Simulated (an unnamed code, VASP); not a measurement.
# BaF2 (Frankdicksonite) in two plane-wave programs, part 2 of 2

Aim: how closely do two programs agree when they are given the same cell, functional and k mesh? The cell is taken from a series of VASP runs on this material, whose earlier steps may have relaxed, scaled or displaced it; both programs get it as it stands.

VASP 6.6.1 and the unnamed code.

So far. Step 4 (Comparison): A further unnamed-code single point at VASP's end cell gives -1.19 GPa where VASP has -0.04 GPa.

## (6) VASP: relaxation of cell and atoms, PBEsol, spin-orbit coupling

Level of this step: PBEsol, spin-orbit coupling; plane waves and PAW (Ba_sv, F) (VASP).

The same cell, functional, mesh and smearing now go to VASP, with its own data sets and cutoff.

Contents of INCAR:

```
SYSTEM = BaF2
PREC = Accurate
ENCUT = 520
EDIFF = 1E-06
NELM = 100
ISMEAR = 0
SIGMA = 0.03
LREAL = .FALSE.
ALGO = Normal
GGA = PS
LNONCOLLINEAR = .TRUE.
MAGMOM = 0 0 0 0 0 0 0 0 0
NBANDS = 36
GGA_COMPAT = .FALSE.
LASPH = .TRUE.
LSORBIT = .TRUE.
LORBIT = 11
LWAVE = .FALSE.
LCHARG = .FALSE.
KPAR = 4
IBRION = 2
NSW = 50
ISIF = 3
EDIFFG = -0.006
```

Contents of POSCAR:

```
BaF2
1.0
    0.0000000000      3.0898869490      3.0898869490
    3.0898869490      0.0000000000      3.0898869490
    3.0898869490      3.0898869490      0.0000000000
Ba F
1 2
Direct
    0.0000000000      0.0000000000      0.0000000000
    0.7500000000      0.7500000000      0.7500000000
    0.2500000000      0.2500000000      0.2500000000
```

Contents of KPOINTS:

```
Automatic mesh
0
Gamma
6 6 6
0 0 0
```

The projector-augmented-wave data sets are Ba_sv and F (PBE family, release 64).

Launch:

```bash
$ mpirun -np 4 vasp_ncl
```

Numbers of over 12 decimals in the logs are rounded to 6 here.

Log:

```text
[banner, memory and clock lines left out]
running    4 mpi-ranks, on    1 nodes
[...]
[... a notice as in an earlier step ...]

 LDA part: xc-table for (Slater+PW92), standard interpolation
 POSCAR, INCAR and KPOINTS ok, starting setup
[...]
entering main loop
       N       E                     dE             d eps       ncg     rms          rms(c)
DAV:   1     0.163529696776E+03    0.16353E+03   -0.12386E+04  1152   0.124E+03
DAV:   2    -0.829302659187E+01   -0.17182E+03   -0.16262E+03  1548   0.285E+02
DAV:   3    -0.189821391701E+02   -0.10689E+02   -0.10615E+02  1432   0.706E+01
DAV:   4    -0.193465469123E+02   -0.36441E+00   -0.36416E+00  1676   0.106E+01
[...]
DAV:  12    -0.178339490458E+02   -0.27719E-04   -0.47453E-05  1352   0.579E-02    0.170E-02
DAV:  13    -0.178339604184E+02   -0.11373E-04   -0.35074E-05  1232   0.429E-02    0.974E-04
DAV:  14    -0.178339608303E+02   -0.41187E-06   -0.78992E-07  1060   0.715E-03
   1 F= -.17833961E+02 E0= -.17833961E+02  d E =-.178340E+02  mag=     0.0000     0.0000     0.0000
[...]
N       E                     dE             d eps       ncg     rms          rms(c)
DAV:   1    -0.178343131787E+02   -0.35276E-03   -0.66498E-03  1248   0.692E-01    0.149E-01
DAV:   2    -0.178339996190E+02    0.31356E-03   -0.13353E-03  1248   0.285E-01    0.256E-02
DAV:   3    -0.178339754922E+02    0.24127E-04   -0.51532E-05  1264   0.607E-02    0.144E-02
DAV:   4    -0.178339691023E+02    0.63899E-05   -0.31486E-05  1476   0.357E-02    0.429E-03
DAV:   5    -0.178339696783E+02   -0.57603E-06   -0.12395E-06  1048   0.760E-03
   2 F= -.17833970E+02 E0= -.17833970E+02  d E =-.884801E-05  mag=     0.0000    -0.0000     0.0000
 trial-energy change:   -0.000009  1 .order   -0.000014   -0.000031    0.000002
 step:   0.7364(harm=  0.9272)  dis= 0.00000  next Energy=   -17.833970 (dE=-0.927E-05)
 reached required accuracy - stopping structural energy minimisation
```

Parts of OUTCAR (step 6):

```text
  Total        0.0019949      0.0019949      0.0019949     -0.0000000      0.0000000     -0.0000000
  in kB        0.0542381      0.0542381      0.0542381     -0.0000000      0.0000000     -0.0000000
  external PRESSURE =       0.0542381 kB  Pullay stress =       0.0000000 kB

 POSITION                                       TOTAL-FORCE (eV/Angst)
 -----------------------------------------------------------------------------------
      6.17725      3.08862      3.08862        -0.000000     -0.000000      0.000000
      4.63294      4.63294      4.63294        -0.000000     -0.000000     -0.000000
      1.54431      1.54431      1.54431         0.000000      0.000000      0.000000
 -----------------------------------------------------------------------------------
    total drift:                               -0.000000     -0.000000     -0.000000

  FREE ENERGIE OF THE ION-ELECTRON SYSTEM (eV)
  ---------------------------------------------------
  free  energy   TOTEN  =       -17.8339696783 eV

  energy  without entropy=      -17.8339696783  energy(sigma->0) =      -17.83396968

 magnetization (x)
# of ion       s       p       d       tot
------------------------------------------
    1        0.000   0.000   0.000   0.000
    2        0.000  -0.000   0.000  -0.000
    3        0.000  -0.000   0.000   0.000
--------------------------------------------------
tot          0.000  -0.000   0.000   0.000

 magnetization (y)
# of ion       s       p       d       tot
------------------------------------------
    1        0.000   0.000   0.000   0.000
    2        0.000   0.000   0.000   0.000
    3        0.000   0.000   0.000   0.000
--------------------------------------------------
tot          0.000   0.000   0.000   0.000

 magnetization (z)
# of ion       s       p       d       tot
------------------------------------------
    1        0.000  -0.000   0.000   0.000
    2        0.000   0.000   0.000   0.000
    3        0.000   0.000   0.000   0.000
--------------------------------------------------
tot          0.000  -0.000   0.000   0.000

[... 1 part as in an earlier step ...]

[... 3 further parts left out ...]
[key lines of the parts left out:]
E-fermi :  -1.9176
```

## (7) Side by side

What differs besides the data sets and the points named for the pairs above, as far as they apply: spin-orbit coupling enters by fully relativistic files in the unnamed code and inside the spheres in VASP. Total energies have different zeros and are not compared.

The two programs side by side:

| quantity | unnamed code | VASP | difference |
| --- | --- | --- | --- |
| volume (Å³) | 57.80 | 58.93 | -1.92 % |
| edge a after relaxation, in the typed setting (Å) | 4.340 | 4.368 | -0.65 % |

The walks stopped with -0.01 GPa left in the unnamed code and 0.01 GPa in VASP; each walk ends within a tolerance, so the volume difference is uncertain by about these residues over the bulk modulus, most in soft cells.

A further unnamed-code single point at VASP's end cell gives -1.15 GPa where VASP has 0.01 GPa.

## (8) Outcome

```
difference in volume (relaxation of cell and atoms, PBEsol)                      : -2.0 %
difference in volume (relaxation of cell and atoms, PBEsol, spin-orbit coupling) : -1.9 %
```

In words: The difference in volume is -2.0 % (relaxation of cell and atoms, PBEsol), beyond the 1.2 % picked in this series as the mark of a large difference, as far as the stopping tolerances let one tell. A pressure difference of -1.15 GPa at VASP's end cell goes with -2.0 % of volume. A pressure difference of -1.15 GPa at VASP's end cell goes with -1.9 % of volume. Such differences can come from data sets, numerical settings and the points named under the comparisons, not from the functional's error against experiment.

[Lines on the potential files, build, host, timing and source positions are cut from VASP's logs without a mark.]

[Logs are printed without paths, hosts, clocks, repeated set-up lines and the standing remarks that a program may print on its own settings, such as how far it seeks lower states.]

[Hosts, paths, dates, database ids (printed as entryN), source tags and the programs' standing remarks are cut or masked in the printed files.]
